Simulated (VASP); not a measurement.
# BiPO4 (P2_1/m) in VASP: electric field gradients with r2SCAN

Aim: the electric field gradients of BiPO4 with r2SCAN.

Everything below comes from runs of VASP 6.6.1. Logs are shortened: lines on timing, memory, paths and dates and some standing lists are left out, and cuts for length are marked.

## (1) The cell of the first run

The structure is monoclinic, space group P2_1/m (No. 11). The conventional cell has a = 4.710 Å, b = 7.060 Å, c = 4.880 Å, α = 90.00°, β = 96.30°, γ = 90.00°. Within 3.0 Å of Bi (site symmetry m) lie 8 O at 2.25 to 2.80 Å. Within 2.1 Å of P (site symmetry m) lie 4 O at 1.54 to 1.56 Å. Within 2.1 Å of O (site symmetry 1) lie 1 P at 1.55 Å. O (site symmetry m) has 1 P at 1.56 Å within 2.1 Å. Within 2.1 Å of O (site symmetry m) lie 1 P at 1.54 Å.

## (2) Electric field gradients, r2SCAN

Input file POSCAR:

```
BiPO4
1.0
    4.7100040293      0.0000000000      0.0000000000
    0.0000000000      7.0600000000      0.0000000000
   -0.5355044251      0.0000000000      4.8505293537
Bi P O
2 2 8
Direct
    0.1569526505      0.0000039216      0.1365762700
    0.8430473495      0.5000039216      0.8634237300
    0.3207816474      0.4999993755      0.3704350995
    0.6792183526     -0.0000006245      0.6295649005
    0.1812767387      0.6711249724      0.2063636194
    0.8187232613      0.1711249724      0.7936363806
    0.1812434942      0.3288793950      0.2063721368
    0.8187565058      0.8288793950      0.7936278632
    0.2596160744      0.4999898011      0.6778172347
    0.7403839256      0.9999898011      0.3221827653
    0.6490679421      0.5000025344      0.3782369864
    0.3509320579      0.0000025344      0.6217630136
```

Input file INCAR.step1:

```
SYSTEM = BiPO4
PREC = Accurate
ENCUT = 520
ISMEAR = -1
SIGMA = 0.02
LREAL = .FALSE.
LASPH = .TRUE.
NELM = 100
NBANDS = 56
GGA = PE
ALGO = Normal
EDIFF = 1E-4
LWAVE = .TRUE.
LCHARG = .FALSE.
LUSENCCL = .FALSE.
```

Input file INCAR.step2:

```
SYSTEM = BiPO4
PREC = Accurate
ENCUT = 520
EDIFF = 1E-8
ISMEAR = -1
SIGMA = 0.02
LREAL = .FALSE.
LASPH = .TRUE.
NELM = 100
ALGO = Normal
ISIF = 2
LWAVE = .FALSE.
LCHARG = .FALSE.
METAGGA = R2SCAN
LMIXTAU = .TRUE.
LEFG = .TRUE.
NBANDS = 56
ISTART = 1
LUSENCCL = .FALSE.
```

Input file KPOINTS:

```
regular mesh
0
G
  5 3 4
  0 0 0
```

Potentials or basis: VASP PAW PBE potentials, release 64 (Bi_d, P, O).

On the command line:

```
$ cat potpaw_PBE.64/Bi_d/POTCAR potpaw_PBE.64/P/POTCAR potpaw_PBE.64/O/POTCAR > POTCAR
$ cp INCAR.step1 INCAR
$ mpirun -np 1 vasp_std > vasp.out
$ cp INCAR.step2 INCAR
$ mpirun -np 1 vasp_std > vasp.out
```

OUTCAR:

```text
SYSTEM = BiPO4
   PREC = Accurate
   ENCUT = 520
   EDIFF = 1E-8
   ISMEAR = -1
   LREAL = .FALSE.
   LASPH = .TRUE.
   NELM = 100
   ISIF = 2
   METAGGA = R2SCAN
   ISTART = 1

 ion  position               nearest neighbor table
   1  0.157  0.000  0.137-  10 2.25   7 2.35   5 2.35  12 2.44   8 2.49   6 2.49  12 2.77  10 2.80
                             4 3.16   4 3.25
   2  0.843  0.500  0.863-   9 2.25   8 2.35   6 2.35  11 2.44   7 2.49   5 2.49  11 2.77   9 2.80
                             3 3.16   3 3.25
   3  0.321  0.500  0.370-  11 1.54   5 1.55   7 1.55   9 1.56   2 3.16   2 3.25
   4  0.679  1.000  0.630-  12 1.54   6 1.55   8 1.55  10 1.56   1 3.16   1 3.25
   5  0.181  0.671  0.206-   3 1.55   1 2.35   2 2.49
   6  0.819  0.171  0.794-   4 1.55   2 2.35   1 2.49
   7  0.181  0.329  0.206-   3 1.55   1 2.35   2 2.49
   8  0.819  0.829  0.794-   4 1.55   2 2.35   1 2.49
   9  0.260  0.500  0.678-   3 1.56   2 2.25   2 2.80
  10  0.740  1.000  0.322-   4 1.56   1 2.25   1 2.80
  11  0.649  0.500  0.378-   3 1.54   2 2.44   2 2.77
  12  0.351  0.000  0.622-   4 1.54   1 2.44   1 2.77

  LATTYP: Found a simple monoclinic cell.
 ALAT       =     4.7100040293
 B/A-ratio  =     1.4989371466
 C/A-ratio  =     1.0360925319
 COS(beta)  =    -0.1097345133

  Lattice vectors:

 A1 = (   4.7100040293,   0.0000000000,   0.0000000000)
 A2 = (   0.0000000000,   7.0600000000,   0.0000000000)
 A3 = (  -0.5355044251,   0.0000000000,   4.8505293537)

Analysis of symmetry for initial positions (statically):
=====================================================================
 Subroutine PRICEL returns:
 Original cell was already a primitive cell.

 Routine SETGRP: Setting up the symmetry group for a
 simple monoclinic supercell.

 Subroutine GETGRP returns: Found  2 space group operations
 (whereof  1 operations were pure point group operations)
 out of a pool of  4 trial point group operations.

The static configuration has the point symmetry C_1 .
 The point group associated with its full space group is C_2 .

Analysis of symmetry for dynamics (positions and initial velocities):
=====================================================================
 Subroutine PRICEL returns:
 Original cell was already a primitive cell.

 Routine SETGRP: Setting up the symmetry group for a
 simple monoclinic supercell.

[... 1488 lines left out ...]
      direct lattice vectors                 reciprocal lattice vectors
     4.710004029  0.000000000  0.000000000     0.212314043 -0.000000000  0.023439732
     0.000000000  7.060000000  0.000000000     0.000000000  0.141643059 -0.000000000
    -0.535504425  0.000000000  4.850529354     0.000000000  0.000000000  0.206163065

 POSITION                                       TOTAL-FORCE (eV/Angst)
 -----------------------------------------------------------------------------------
      0.66611      0.00003      0.66247        -0.129263     -0.000132      0.037379
      3.50839      3.53003      4.18806         0.129263     -0.000132     -0.037379
      1.31251      3.53000      1.79681         0.011744      0.000065     -0.040092
      2.86199      7.06000      3.05372        -0.011744      0.000065      0.040092
      0.74331      4.73814      1.00097         0.206242     -0.474876      0.324900
      3.43119      1.20814      3.84956        -0.206242     -0.474876     -0.324900
      0.74314      2.32189      1.00101         0.207111      0.474894      0.324679
      3.43136      5.85189      3.84952        -0.207111      0.474894     -0.324679
      0.85982      3.52993      3.28777         0.025788      0.000414     -0.604206
      3.31468      7.05993      1.56276        -0.025788      0.000414      0.604206
      2.85457      3.53002      1.83465        -0.652193     -0.000365      0.067063
      1.31993      0.00002      3.01588         0.652193     -0.000365     -0.067063
 -----------------------------------------------------------------------------------
    total drift:                                0.000000      0.000010     -0.000000

  FREE ENERGIE OF THE ION-ELECTRON SYSTEM (eV)
  ---------------------------------------------------
  free  energy   TOTEN  =      -208.0437262084 eV

  energy  without entropy=     -208.0437262084  energy(sigma->0) =     -208.04372621

 Electric field gradients (V/A^2)
---------------------------------------------------------------------
 ion       V_xx      V_yy      V_zz      V_xy      V_xz      V_yz
---------------------------------------------------------------------
   1     -55.007    48.135     6.871    -0.016   100.440    -0.007
   2     -55.007    48.135     6.871     0.016   100.440     0.007
   3     -13.549    11.793     1.756    -0.006    -7.175     0.007
   4     -13.549    11.793     1.756     0.006    -7.175    -0.007
   5     -34.516    44.876   -10.359   -29.024    42.502   -47.883
   6     -34.516    44.876   -10.359    29.024    42.502    47.883
   7     -34.494    44.872   -10.378    29.034    42.516    47.874
   8     -34.494    44.872   -10.378   -29.034    42.516   -47.874
   9      12.840   -77.253    64.413    -0.004   -45.720    -0.013
  10      12.840   -77.253    64.413     0.004   -45.720     0.013
  11      75.042   -69.471    -5.571     0.011    13.778     0.006
  12      75.042   -69.471    -5.571    -0.011    13.778    -0.006
---------------------------------------------------------------------

 Electric field gradients after diagonalization (V/A^2)
 (convention: |V_zz| > |V_xx| > |V_yy|)
----------------------------------------------------------------------
 ion       V_xx      V_yy      V_zz     asymmetry (V_yy - V_xx)/ V_zz
----------------------------------------------------------------------
   1      81.029    48.135  -129.165       0.255
   2      81.029    48.135  -129.165       0.255
   3      11.793     4.594   -16.386       0.439
   4      11.793     4.594   -16.386       0.439
   5     -67.045   -23.280    90.325       0.485
   6     -67.045   -23.280    90.325       0.485
   7     -67.051   -23.273    90.325       0.485
   8     -67.051   -23.273    90.325       0.485
   9     -77.253   -13.864    91.118       0.696
  10     -77.253   -13.864    91.118       0.696
  11     -69.471    -7.861    77.332       0.797
  12     -69.471    -7.861    77.332       0.797
----------------------------------------------------------------------

           NMR quadrupolar parameters

 Cq : quadrupolar parameter    Cq=e*Q*V_zz/h
 eta: asymmetry parameters     (V_yy - V_xx)/ V_zz
 Q  : nuclear electric quadrupole moment in mb (millibarn)
----------------------------------------------------------------------
 ion       Cq(MHz)       eta       Q (mb)
----------------------------------------------------------------------
   1      -0.312       0.255       1.000
   2      -0.312       0.255       1.000
   3      -0.040       0.439       1.000
   4      -0.040       0.439       1.000
   5       0.218       0.485       1.000
   6       0.218       0.485       1.000
   7       0.218       0.485       1.000
   8       0.218       0.485       1.000
   9       0.220       0.696       1.000
  10       0.220       0.696       1.000
  11       0.187       0.797       1.000
  12       0.187       0.797       1.000
----------------------------------------------------------------------
```

OSZICAR.step1:

```text
N       E                     dE             d eps       ncg     rms          rms(c)
DAV:   1     0.109515204365E+04    0.10952E+04   -0.44004E+04  2464   0.177E+03
DAV:   2     0.776275836487E+02   -0.10175E+04   -0.96889E+03  2680   0.495E+02
DAV:   3    -0.851152767339E+02   -0.16274E+03   -0.15871E+03  2760   0.204E+02
DAV:   4    -0.941241714944E+02   -0.90089E+01   -0.89084E+01  3024   0.514E+01
DAV:   5    -0.944562656535E+02   -0.33209E+00   -0.33136E+00  3384   0.102E+01    0.327E+01
DAV:   6    -0.811991301713E+02    0.13257E+02   -0.44975E+01  3544   0.478E+01    0.156E+01
DAV:   7    -0.815311440611E+02   -0.33201E+00   -0.59571E+00  3352   0.112E+01    0.559E+00
DAV:   8    -0.814945124717E+02    0.36632E-01   -0.51824E-01  2992   0.416E+00    0.230E+00
DAV:   9    -0.814901564331E+02    0.43560E-02   -0.72952E-02  3568   0.188E+00    0.212E-01
DAV:  10    -0.814915178530E+02   -0.13614E-02   -0.12939E-02  3032   0.614E-01    0.130E-01
DAV:  11    -0.814920274717E+02   -0.50962E-03   -0.12916E-03  3728   0.236E-01    0.657E-02
DAV:  12    -0.814921212420E+02   -0.93770E-04   -0.21003E-04  1960   0.917E-02
   1 F= -.81492121E+02 E0= -.81492121E+02  d E =-.187233E-12
```

Run time: 1.9 min. Hardware: 1 × NVIDIA H100 80GB with 1 thread of AMD EPYC 7R13 (Zen 3), shared host; peak memory 1.4 GiB.

What came out:

```
Free energy                             : -208.0437 eV
Pressure                                : -2.4 GPa
Largest force                           : 0.656 eV/Å
Band gap on the k mesh                  : 4.37 eV (least direct gap 4.60 eV)
Largest electric field gradient by atom : Bi -129.2; P -16.4; O +90.3, +91.1, +77.3 (each value once) V/Å²
```

Forces in eV/Å, atoms in the order of the input:
```
Bi  -0.129  0.000  0.037
Bi   0.129  0.000 -0.037
P    0.012  0.000 -0.040
P   -0.012  0.000  0.040
O    0.206 -0.475  0.325
O   -0.206 -0.475 -0.325
O    0.207  0.475  0.325
O   -0.207  0.475 -0.325
O    0.026  0.000 -0.604
O   -0.026  0.000  0.604
O   -0.652  0.000  0.067
O    0.652  0.000 -0.067
```

Stress tensor (GPa, compression positive):
```
-3.21  0.00 -0.14
 0.00 -0.08  0.00
-0.14  0.00 -3.97
```

Levels at points of the mesh, in eV from the valence-band top:
```tsv
k point	band 41	band 42	band 43	band 44	band 45	band 46	band 47	band 48
(0.00, 0.00, 0.00)	-1.13	-1.10	-1.04	-0.70	5.59	6.09	6.71	6.82
(0.00, 0.00, 0.50)	-0.60	-0.49	-0.31	-0.23	4.37	5.12	6.17	6.20
```

Electric field gradients, principal values (V/Å²):
```
atom    least   middle  greatest (by size)
1 Bi   48.135   81.029            -129.165
2 Bi   48.135   81.029            -129.165
 3 P    4.594   11.793             -16.386
 4 P    4.594   11.793             -16.386
 5 O  -23.280  -67.045              90.325
 6 O  -23.280  -67.045              90.325
 7 O  -23.273  -67.051              90.325
 8 O  -23.273  -67.051              90.325
 9 O  -13.864  -77.253              91.118
10 O  -13.864  -77.253              91.118
11 O   -7.861  -69.471              77.332
12 O   -7.861  -69.471              77.332
```

Caveat: without QUAD_EFG the Cq values of the log hold for a quadrupole moment of 1 mb, not for the nuclei; the PAW data sets were made with another functional, which shifts forces and pressure a little; spin-orbit coupling is left out, which moves the levels of the heavy elements. A k mesh can miss the band edges.
